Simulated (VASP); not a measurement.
# YMnF5 (Immm) in VASP: electric field gradients with PBEsol+U

Aim: the electric field gradients of YMnF5 with PBEsol+U.

All numbers are computed with VASP 6.6.1; they aren't measurements. Logs are shortened: lines on timing, memory, paths and dates and some standing lists are left out, and cuts for length are marked.

**1. The cell of the first run**

Symmetry: Immm, No. 71, orthorhombic system. Conventional cell: a = 4.186 Å, b = 6.883 Å, c = 8.247 Å, α = 90.00°, β = 90.00°, γ = 90.00°. Within 2.8 Å of Y (site symmetry mmm) lie 6 F at 2.09 to 2.17 Å. Within 2.6 Å of Mn (site symmetry mmm) lie 6 F at 1.96 to 2.45 Å. Within 2.8 Å of F (site symmetry mmm) lie 2 Y at 2.09 Å. F (site symmetry mm2) has 1 Mn at 1.96 Å and 1 Y at 2.17 Å within 2.6 Å. F (site symmetry m2m) has 1 Y at 2.16 Å and 2 Mn at 2.45 Å and 9 F at 2.56 to 3.14 Å within 3.2 Å.

**2. Electric field gradients, PBEsol+U, collinear spin, ferromagnetic start**

Input file INCAR:

```
  PREC = Accurate
  ENCUT = 520
  EDIFF = 1E-8
  ISMEAR = -1
  SIGMA = 0.02
  LREAL = False
  LASPH = True
  NELM = 150
  ALGO = Normal
  ISIF = 2
  LWAVE = False
  LCHARG = False
  ISPIN = 2
  MAGMOM = 0 0 4 4 0 0 0 0 0 0 0 0 0 0
  LORBIT = 11
  LMAXMIX = 4
  LDAU = True
  LDAUTYPE = 2
  LDAUL = -1 2 -1
  LDAUU = 0 3 0
  LDAUJ = 0 0 0
  LDAUPRINT = 1
  GGA = PS
  LEFG = True
  NBANDS = 76
  KPAR = 4
```

Input file KPOINTS:

```
Automatic mesh
0
Gamma
  4 5 5
```

Input file POSCAR:

```
YMnF5
1.0
   -8.3715784400      0.0000000000      0.0000000000
   -2.0928946100     -3.4414878900      4.1234759200
   -2.0928946100      3.4414878900      4.1234759200
Y Mn F
2 2 10
Direct
    0.2500000000      0.5000000000      0.5000000000
    0.7500000000      0.5000000000      0.5000000000
    0.0000000000      0.0000000000      0.0000000000
    0.5000000000      0.0000000000      0.0000000000
    0.0000000000      0.5000000000      0.5000000000
    0.5000000000      0.5000000000      0.5000000000
    0.1186146234      0.7627712565      0.7627712565
    0.6186146234      0.7627712565      0.7627712565
    0.3813853766      0.2372287435      0.2372287435
    0.8813853766      0.2372287435      0.2372287435
    0.2500000000      0.8137516370      0.1862483630
    0.7500000000      0.8137516370      0.1862483630
    0.2500000000      0.1862483630      0.8137516370
    0.7500000000      0.1862483630      0.8137516370
```

Potentials or basis: VASP PAW PBE potentials, release 64 (Y_sv, Mn_pv, F).

Started as:

```bash
cat potpaw_PBE.64/Y_sv/POTCAR potpaw_PBE.64/Mn_pv/POTCAR potpaw_PBE.64/F/POTCAR > POTCAR
mpirun -np 4 vasp_std > vasp.out
```

OUTCAR:

```text
PREC = Accurate
   ENCUT = 520
   EDIFF = 1E-8
   ISMEAR = -1
   LREAL = False
   LASPH = True
   NELM = 150
   ISIF = 2
   ISPIN = 2
   LORBIT = 11
   GGA = PS

 ion  position               nearest neighbor table
   1  0.250  0.500  0.500-   5 2.09   6 2.09  11 2.16  13 2.16   7 2.17   9 2.17   2 4.19   2 4.19

   2  0.750  0.500  0.500-   5 2.09   6 2.09  12 2.16  14 2.16   8 2.17  10 2.17   1 4.19   1 4.19

   3  0.000  0.000  0.000-   7 1.96  10 1.96  11 2.45  12 2.45  13 2.45  14 2.45
   4  0.500  0.000  0.000-   8 1.96   9 1.96  11 2.45  12 2.45  13 2.45  14 2.45
   5  0.000  0.500  0.500-   1 2.09   2 2.09
   6  0.500  0.500  0.500-   1 2.09   2 2.09
   7  0.119  0.763  0.763-   3 1.96   1 2.17
   8  0.619  0.763  0.763-   4 1.96   2 2.17
   9  0.381  0.237  0.237-   4 1.96   1 2.17
  10  0.881  0.237  0.237-   3 1.96   2 2.17
  11  0.250  0.814  0.186-   1 2.16   3 2.45   4 2.45
  12  0.750  0.814  0.186-   2 2.16   3 2.45   4 2.45
  13  0.250  0.186  0.814-   1 2.16   3 2.45   4 2.45
  14  0.750  0.186  0.814-   2 2.16   3 2.45   4 2.45

  LATTYP: Found a base centered monoclinic cell.
 ALAT       =     9.2484077573
 B/A-ratio  =     0.7442335979
 C/A-ratio  =     0.9051913215
 COS(beta)  =    -0.4525956608

  Lattice vectors:

 A1 = (   2.0928946100,   3.4414878900,  -4.1234759200)
 A2 = (   2.0928946100,  -3.4414878900,  -4.1234759200)
 A3 = (  -8.3715784400,   0.0000000000,   0.0000000000)

Analysis of symmetry for initial positions (statically):
=====================================================================
 Subroutine PRICEL returns following result:

  LATTYP: Found a body centered orthorhombic cell.
 ALAT       =     4.1857892200
 B/A-ratio  =     1.6443675059
 C/A-ratio  =     1.9702262600
[... 12 lines left out ...]
 Subroutine GETGRP returns: Found  4 space group operations
 (whereof  4 operations were pure point group operations)
 out of a pool of  4 trial point group operations.

The static configuration has the point symmetry C_2h.

Analysis of symmetry for dynamics (positions and initial velocities):
=====================================================================
 Subroutine PRICEL returns following result:

  LATTYP: Found a body centered orthorhombic cell.
 ALAT       =     4.1857892200
 B/A-ratio  =     1.6443675059
 C/A-ratio  =     1.9702262600
[... 12 lines left out ...]
 Subroutine GETGRP returns: Found  4 space group operations
 (whereof  4 operations were pure point group operations)
 out of a pool of  4 trial point group operations.

The dynamic configuration has the point symmetry C_2h.

Analysis of structural, dynamic, and magnetic symmetry:
=====================================================================
 Subroutine PRICEL returns following result:

  LATTYP: Found a body centered orthorhombic cell.
 ALAT       =     4.1857892200
 B/A-ratio  =     1.6443675059
 C/A-ratio  =     1.9702262600
[... 12 lines left out ...]
 Subroutine GETGRP returns: Found  4 space group operations
 (whereof  4 operations were pure point group operations)
 out of a pool of  4 trial point group operations.

The overall configuration has the point symmetry C_2h.

 Subroutine INISYM returns: Found  4 space group operations
 (whereof  4 operations are pure point group operations),
 and found     2 'primitive' translations

----------------------------------------------------------------------------------------

                                     Primitive cell

  volume of cell :     118.8002

  direct lattice vectors                    reciprocal lattice vectors
     2.092894610  3.441487890 -4.123475920     0.000000000  0.145285997 -0.121256922
    -2.092894610 -3.441487890 -4.123475920    -0.238903573  0.000000000 -0.121256922
    -2.092894610  3.441487890  4.123475920    -0.238903573  0.145285997  0.000000000

[... 3788 lines left out ...]
  Total       -0.7027011      0.0976309     -0.2466408      0.0000000      0.0000000      0.0008977
  in kB       -4.7384269      0.6583406     -1.6631383      0.0000000      0.0000000      0.0060536
  external PRESSURE =      -1.9144082 kB  Pullay stress =       0.0000000 kB

 VOLUME and BASIS-vectors are now :
 -----------------------------------------------------------------------------
  energy-cutoff  :      520.00
  volume of cell :      237.60
      direct lattice vectors                 reciprocal lattice vectors
    -8.371578440  0.000000000  0.000000000    -0.119451786  0.000000000 -0.060628461
    -2.092894610 -3.441487890  4.123475920     0.000000000 -0.145285997  0.121256922
    -2.092894610  3.441487890  4.123475920     0.000000000  0.145285997  0.121256922

 POSITION                                       TOTAL-FORCE (eV/Angst)
 -----------------------------------------------------------------------------------
     -4.18579      0.00000      4.12348        -0.000000      0.000000      0.000000
     -8.37158      0.00000      4.12348        -0.000000      0.000000      0.000000
      0.00000      0.00000      0.00000        -0.000000      0.000000      0.000000
     -4.18579      0.00000      0.00000        -0.000000      0.000000      0.000000
     -2.09289      0.00000      4.12348        -0.000000      0.000000      0.000000
     -6.27868      0.00000      4.12348        -0.000000      0.000000      0.000000
     -4.18579      0.00000      6.29054         0.000547      0.000000      0.037952
     -8.37158      0.00000      6.29054         0.000547      0.000000      0.037952
     -4.18579      0.00000      1.95641        -0.000547      0.000000     -0.037952
     -8.37158      0.00000      1.95641        -0.000547      0.000000     -0.037952
     -4.18579     -2.15954      4.12348        -0.000000     -0.065593      0.000000
     -8.37158     -2.15954      4.12348        -0.000000     -0.065593      0.000000
     -4.18579      2.15954      4.12348        -0.000000      0.065593      0.000000
     -8.37158      2.15954      4.12348        -0.000000      0.065593      0.000000
 -----------------------------------------------------------------------------------
    total drift:                               -0.000000     -0.000000     -0.000000

  FREE ENERGIE OF THE ION-ELECTRON SYSTEM (eV)
  ---------------------------------------------------
  free  energy   TOTEN  =       -95.8642971083 eV

  energy  without entropy=      -95.8642971083  energy(sigma->0) =      -95.86429711

 Electric field gradients (V/A^2)
---------------------------------------------------------------------
 ion       V_xx      V_yy      V_zz      V_xy      V_xz      V_yz
---------------------------------------------------------------------
   1     -34.411    -0.020    34.431     0.000     0.003     0.000
   2     -34.411    -0.020    34.431     0.000     0.003     0.000
   3      22.750    81.186  -103.936    -0.000     0.001     0.000
   4      22.750    81.186  -103.936    -0.000     0.001     0.000
   5      15.286     1.591   -16.877    -0.000     0.002    -0.000
   6      15.286     1.591   -16.877    -0.000     0.002    -0.000
   7     -39.519   -30.693    70.212    -0.000     0.002    -0.000
   8     -39.519   -30.693    70.212    -0.000     0.002    -0.000
   9     -39.519   -30.693    70.212    -0.000     0.002    -0.000
  10     -39.519   -30.693    70.212     0.000     0.002    -0.000
  11      47.584    -5.341   -42.243     0.000     0.002    -0.000
  12      47.584    -5.341   -42.243     0.000     0.002    -0.000
  13      47.584    -5.341   -42.243    -0.000     0.002    -0.000
  14      47.584    -5.341   -42.243     0.000     0.002    -0.000
---------------------------------------------------------------------

 Electric field gradients after diagonalization (V/A^2)
 (convention: |V_zz| > |V_xx| > |V_yy|)
----------------------------------------------------------------------
 ion       V_xx      V_yy      V_zz     asymmetry (V_yy - V_xx)/ V_zz
----------------------------------------------------------------------
   1     -34.411    -0.020    34.431       0.999
   2     -34.411    -0.020    34.431       0.999
   3      81.186    22.750  -103.936       0.562
   4      81.186    22.750  -103.936       0.562
   5      15.286     1.591   -16.877       0.811
   6      15.286     1.591   -16.877       0.811
   7     -39.519   -30.693    70.212       0.126
   8     -39.519   -30.693    70.212       0.126
   9     -39.519   -30.693    70.212       0.126
  10     -39.519   -30.693    70.212       0.126
  11     -42.243    -5.341    47.584       0.776
  12     -42.243    -5.341    47.584       0.776
  13     -42.243    -5.341    47.584       0.776
  14     -42.243    -5.341    47.584       0.776
----------------------------------------------------------------------

           NMR quadrupolar parameters

 Cq : quadrupolar parameter    Cq=e*Q*V_zz/h
 eta: asymmetry parameters     (V_yy - V_xx)/ V_zz
 Q  : nuclear electric quadrupole moment in mb (millibarn)
----------------------------------------------------------------------
 ion       Cq(MHz)       eta       Q (mb)
----------------------------------------------------------------------
   1       0.083       0.999       1.000
   2       0.083       0.999       1.000
   3      -0.251       0.562       1.000
   4      -0.251       0.562       1.000
   5      -0.041       0.811       1.000
   6      -0.041       0.811       1.000
   7       0.170       0.126       1.000
   8       0.170       0.126       1.000
   9       0.170       0.126       1.000
  10       0.170       0.126       1.000
  11       0.115       0.776       1.000
  12       0.115       0.776       1.000
  13       0.115       0.776       1.000
  14       0.115       0.776       1.000
----------------------------------------------------------------------

 total charge

# of ion       s       p       d       f       tot
--------------------------------------------------
    1        2.178   6.565   1.020   0.219   9.982
    2        2.178   6.565   1.020   0.219   9.982
    3        0.168   6.126   4.895   0.000  11.189
    4        0.168   6.126   4.895   0.000  11.189
    5        1.738   4.400   0.000   0.000   6.138
    6        1.738   4.400   0.000   0.000   6.138
    7        1.731   4.374   0.000   0.000   6.105
    8        1.731   4.374   0.000   0.000   6.105
    9        1.731   4.374   0.000   0.000   6.105
   10        1.731   4.374   0.000   0.000   6.105
   11        1.733   4.342   0.000   0.000   6.076
   12        1.733   4.342   0.000   0.000   6.076
   13        1.733   4.342   0.000   0.000   6.076
   14        1.733   4.342   0.000   0.000   6.076
--------------------------------------------------
tot         22.025  69.051  11.829   0.439 103.344

 magnetization (x)

# of ion       s       p       d       f       tot
--------------------------------------------------
    1        0.001   0.002   0.007   0.001   0.012
    2        0.001   0.002   0.007   0.001   0.012
    3        0.041   0.017   4.587   0.000   4.645
    4        0.041   0.017   4.587   0.000   4.645
    5        0.000   0.002   0.000   0.000   0.003
    6        0.000   0.002   0.000   0.000   0.003
    7        0.001   0.019   0.000   0.000   0.020
    8        0.001   0.019   0.000   0.000   0.020
    9        0.001   0.019   0.000   0.000   0.020
   10        0.001   0.019   0.000   0.000   0.020
   11        0.003   0.020   0.000   0.000   0.023
   12        0.003   0.020   0.000   0.000   0.023
   13        0.003   0.020   0.000   0.000   0.023
   14        0.003   0.020   0.000   0.000   0.023
--------------------------------------------------
tot          0.100   0.200   9.188   0.002   9.490
```

It took 16 min on 4 MPI ranks of Intel Xeon Platinum 8488C (Sapphire Rapids), shared host; peak memory 1.1 GiB.

Results:

```
Free energy                                           : -95.8643 eV
Pressure                                              : -0.2 GPa
Largest force                                         : 0.066 eV/Å
Band gap on the k mesh                                : 3.55 eV
Net moment                                            : 10.00 μB per cell
Site moments                                          : Y +0.01; Mn +4.64; F +0.00, +0.02 (each value once) μB
Largest electric field gradient by atom               : Y +34.4; Mn -103.9; F -16.9, +70.2, +47.6 (each value once) V/Å²
Valence electrons inside the program's atomic spheres : Y 9.98; Mn 11.19; F 6.14, 6.11, 6.08 (each value once)
```

Forces in eV/Å, atoms in the order of the input:
```
Y    0.000  0.000  0.000
Y    0.000  0.000  0.000
Mn   0.000  0.000  0.000
Mn   0.000  0.000  0.000
F    0.000  0.000  0.000
F    0.000  0.000  0.000
F    0.001  0.000  0.038
F    0.001  0.000  0.038
F   -0.001  0.000 -0.038
F   -0.001  0.000 -0.038
F    0.000 -0.066  0.000
F    0.000 -0.066  0.000
F    0.000  0.066  0.000
F    0.000  0.066  0.000
```

Electric field gradients, principal values (V/Å²):
| atom | least | middle | greatest (by size) |
| --- | --- | --- | --- |
| 1 Y | -0.020 | -34.411 | 34.431 |
| 2 Y | -0.020 | -34.411 | 34.431 |
| 3 Mn | 22.750 | 81.186 | -103.936 |
| 4 Mn | 22.750 | 81.186 | -103.936 |
| 5 F | 1.591 | 15.286 | -16.877 |
| 6 F | 1.591 | 15.286 | -16.877 |
| 7 F | -30.693 | -39.519 | 70.212 |
| 8 F | -30.693 | -39.519 | 70.212 |
| 9 F | -30.693 | -39.519 | 70.212 |
| 10 F | -30.693 | -39.519 | 70.212 |
| 11 F | -5.341 | -42.243 | 47.584 |
| 12 F | -5.341 | -42.243 | 47.584 |
| 13 F | -5.341 | -42.243 | 47.584 |
| 14 F | -5.341 | -42.243 | 47.584 |

Eigenvalues of the final occupation matrices:
```csv
site,spin,trace,eigenvalues
site 3 d,1,4.75,0.93 0.95 0.95 0.95 0.97
site 3 d,2,0.16,0.01 0.02 0.02 0.02 0.09
site 4 d,1,4.75,0.93 0.95 0.95 0.95 0.97
site 4 d,2,0.16,0.01 0.02 0.02 0.02 0.09
```

Caveat: without QUAD_EFG the Cq values of the log hold for a quadrupole moment of 1 mb, not for the nuclei; the PAW data sets were made with another functional, which shifts forces and pressure a little; the run started ferromagnetic, and an antiferromagnetic order may lie lower in energy. The state reached can hang on the start; a lower one may exist.
